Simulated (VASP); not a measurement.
# GaFe3 (Fm-3m) in VASP: a series of runs, part 2 of 2

VASP 6.6.1. The steps go on from the part before.

### 3 Single point, PBEsol

INCAR

```
SYSTEM = GaFe3
PREC = Accurate
ENCUT = 520
EDIFF = 1E-6
ISMEAR = -5
SIGMA = 0.1
LREAL = .False.
LASPH = .True.
NELM = 80
ALGO = Normal
ISIF = 2
LWAVE = .False.
LCHARG = .True.
GGA = PS
LELF = .True.
LVHAR = .True.
NBANDS = 26
```

KPOINTS

```
Automatic mesh
0
Gamma
  8 8 8
  0 0 0
```

POSCAR

```
GaFe3
1.0
    0.0000000000      2.5175916728      2.5175916728
    2.5175916728      0.0000000000      2.5175916728
    2.5175916728      2.5175916728      0.0000000000
Ga Fe
1 3
Direct
    0.0000000000      0.0000000000      0.0000000000
    0.5000000000      0.5000000000      0.5000000000
    0.7500000000      0.7500000000      0.7500000000
    0.2500000000      0.2500000000      0.2500000000
```

Potentials or basis: VASP PAW PBE potentials, release 64 (Ga_d, Fe).

The run is started by

```bash
> cat potpaw_PBE.64/Ga_d/POTCAR potpaw_PBE.64/Fe/POTCAR > POTCAR
> mpirun -np 1 vasp_std > vasp.out
```

Wall time 32 s (1 thread of Intel Xeon Platinum 8259CL at 2.50GHz (Skylake/Cascade Lake), shared host); peak memory 0.17 GiB.

Results (log left out):

```yaml
Free_energy: -25.7112 eV
Pressure: 151.6 GPa
Band_gap_on_the_k_mesh: zero (an odd number of electrons rules out a gap without spin polarisation)
```

Levels at points of the mesh, in eV from the Fermi level:
| k point | band 16 | band 17 | band 18 | band 19 | band 20 | band 21 |
| --- | --- | --- | --- | --- | --- | --- |
| (0.00, 0.00, 0.00) | 0.11 | 0.14 | 0.14 | 0.14 | 0.56 | 0.56 |
| (0.50, 0.00, 0.00) | -1.72 | -1.23 | -0.02 | -0.02 | 0.26 | 0.26 |
| (0.50, 0.50, 0.00) | -1.19 | -1.19 | -0.48 | -0.16 | 0.15 | 0.48 |

Caveat: the cell stands under pressure; the PAW data sets were made with another functional, which shifts forces and pressure a little; the run has no spin polarisation; tetrahedron occupations give inexact forces and stress in metals.

### 4 Single point, PBEsol (8.95 Å³/atom)

This run uses another cell than the first one, of 8.95 Å³/atom.

INCAR

```
PREC = Accurate
ENCUT = 520
EDIFF = 1E-6
ISMEAR = -1
SIGMA = 0.03
LREAL = F
LASPH = T
NELM = 80
ALGO = Normal
ISIF = 2
LWAVE = F
LCHARG = F
GGA = PS
NBANDS = 26
```

KPOINTS

```
Automatic mesh
0
Gamma
  8 8 8
```

POSCAR

```
GaFe3
1.0
    0.0000000000      2.6154588299      2.6154588299
    2.6154588299      0.0000000000      2.6154588299
    2.6154588299      2.6154588299      0.0000000000
Ga Fe
1 3
Direct
    0.0000000000      0.0000000000      0.0000000000
    0.5000000000      0.5000000000      0.5000000000
    0.7500000000      0.7500000000      0.7500000000
    0.2500000000      0.2500000000      0.2500000000
```

Potentials or basis: VASP PAW PBE potentials, release 64 (Ga_d, Fe).

The run is started by

```bash
> cat potpaw_PBE.64/Ga_d/POTCAR potpaw_PBE.64/Fe/POTCAR > POTCAR
> mpirun -np 1 vasp_std > vasp.out
```

OUTCAR:

```text
PREC = Accurate
   ENCUT = 520
   EDIFF = 1E-6
   ISMEAR = -1
   LREAL = F
   LASPH = T
   NELM = 80
   ISIF = 2
   GGA = PS

 ion  position               nearest neighbor table
   1  0.000  0.000  0.000-   3 2.27   3 2.27   3 2.27   4 2.27   4 2.27   4 2.27   3 2.27   4 2.27
                             2 2.62   2 2.62   2 2.62   2 2.62   2 2.62   2 2.62
   2  0.500  0.500  0.500-   4 2.27   4 2.27   3 2.27   4 2.27   3 2.27   3 2.27   4 2.27   3 2.27
                             1 2.62   1 2.62   1 2.62   1 2.62   1 2.62   1 2.62
   3  0.750  0.750  0.750-   2 2.27   2 2.27   1 2.27   2 2.27   1 2.27   1 2.27   2 2.27   1 2.27
                             4 2.62   4 2.62   4 2.62   4 2.62   4 2.62   4 2.62
[... 899 lines left out ...]
  -------------------------------------------------------------------------------------
  Total       16.1243822     16.1243822     16.1243822      0.0000000      0.0000000     -0.0000000
  in kB      721.9714190    721.9714190    721.9714190      0.0000000      0.0000000     -0.0000000
  external PRESSURE =     721.9714190 kB  Pullay stress =       0.0000000 kB

 VOLUME and BASIS-vectors are now :
 -----------------------------------------------------------------------------
  energy-cutoff  :      520.00
  volume of cell :       35.78
      direct lattice vectors                 reciprocal lattice vectors
     0.000000000  2.615458830  2.615458830    -0.191171046  0.191171046  0.191171046
     2.615458830  0.000000000  2.615458830     0.191171046 -0.191171046  0.191171046
     2.615458830  2.615458830  0.000000000     0.191171046  0.191171046 -0.191171046

 POSITION                                       TOTAL-FORCE (eV/Angst)
 -----------------------------------------------------------------------------------
      0.00000      0.00000      0.00000         0.000000     -0.000000      0.000000
      2.61546      2.61546      2.61546         0.000000     -0.000000      0.000000
      3.92319      3.92319      3.92319        -0.000000     -0.000000     -0.000000
      1.30773      1.30773      1.30773         0.000000      0.000000      0.000000
 -----------------------------------------------------------------------------------
    total drift:                                0.000000     -0.000000      0.000000

  FREE ENERGIE OF THE ION-ELECTRON SYSTEM (eV)
  ---------------------------------------------------
  free  energy   TOTEN  =       -28.3378799042 eV

  energy  without entropy=      -28.3174050474  energy(sigma->0) =      -28.32764248
```

OSZICAR:

```text
N       E                     dE             d eps       ncg     rms          rms(c)
DAV:   1     0.258297496985E+03    0.25830E+03   -0.16462E+04  1676   0.240E+03
DAV:   2    -0.926052830382E+01   -0.26756E+03   -0.25647E+03  1508   0.436E+02
DAV:   3    -0.321541996199E+02   -0.22894E+02   -0.22093E+02  1548   0.145E+02
DAV:   4    -0.326172284554E+02   -0.46303E+00   -0.46179E+00  1774   0.239E+01
DAV:   5    -0.326274048755E+02   -0.10176E-01   -0.10173E-01  1814   0.336E+00    0.277E+01
DAV:   6    -0.290715559955E+02    0.35558E+01   -0.25335E+01  1748   0.748E+01    0.560E+00
DAV:   7    -0.300364280564E+02   -0.96487E+00   -0.10006E+01  1732   0.567E+01    0.192E+01
DAV:   8    -0.284964916147E+02    0.15399E+01   -0.11276E+01  1726   0.330E+01    0.383E+00
DAV:   9    -0.283548554395E+02    0.14164E+00   -0.25545E-01  1872   0.551E+00    0.125E+00
DAV:  10    -0.283382368893E+02    0.16619E-01   -0.17271E-02  2056   0.175E+00    0.250E-01
DAV:  11    -0.283378420045E+02    0.39488E-03   -0.18732E-03  1684   0.480E-01    0.109E-01
DAV:  12    -0.283378791270E+02   -0.37123E-04   -0.19660E-04  1676   0.175E-01    0.430E-02
DAV:  13    -0.283378803809E+02   -0.12539E-05   -0.14888E-05  1960   0.462E-02    0.991E-03
DAV:  14    -0.283378799042E+02    0.47668E-06   -0.30427E-06  1314   0.270E-02
   1 F= -.28337880E+02 E0= -.28327642E+02  d E =-.204749E-01
```

Wall time 29 s (1 thread of Intel Xeon Platinum 8259CL at 2.50GHz (Skylake/Cascade Lake), shared host); peak memory 0.17 GiB.

What came out:

- Free energy: -28.3379 eV
- Pressure: 72.2 GPa
- Band gap on the k mesh: zero (an odd number of electrons rules out a gap without spin polarisation)

Caveat: the cell stands under pressure; the PAW data sets were made with another functional, which shifts forces and pressure a little; the run has no spin polarisation.

### 5 The runs side by side

| cell | smearing | gap on the mesh (eV) | pressure (GPa) |
| --- | --- | --- | --- |
| a = 3.560 Å, angles 60.0°, 4 atoms | fermi-dirac 0.03 eV | none | 151.6 |
| a = 3.560 Å, angles 60.0°, 4 atoms | tetrahedron | none | 151.6 |
| a = 3.699 Å, angles 60.0°, 4 atoms | fermi-dirac 0.03 eV | none | 72.2 |

Alike in all rows: task single point; level PBEsol; potentials or basis VASP PAW PBE potentials, release 64 (Ga_d, Fe); no spin polarisation; k mesh 8 × 8 × 8; cutoff (eV) 520.

Caveats: the cell stands under pressure; the PAW data sets were made with another functional, which shifts forces and pressure a little; the run has no spin polarisation; tetrahedron occupations give inexact forces and stress in metals (at least some runs).

Total energies depend on the potentials used, so only differences within one code and one set of settings carry meaning.
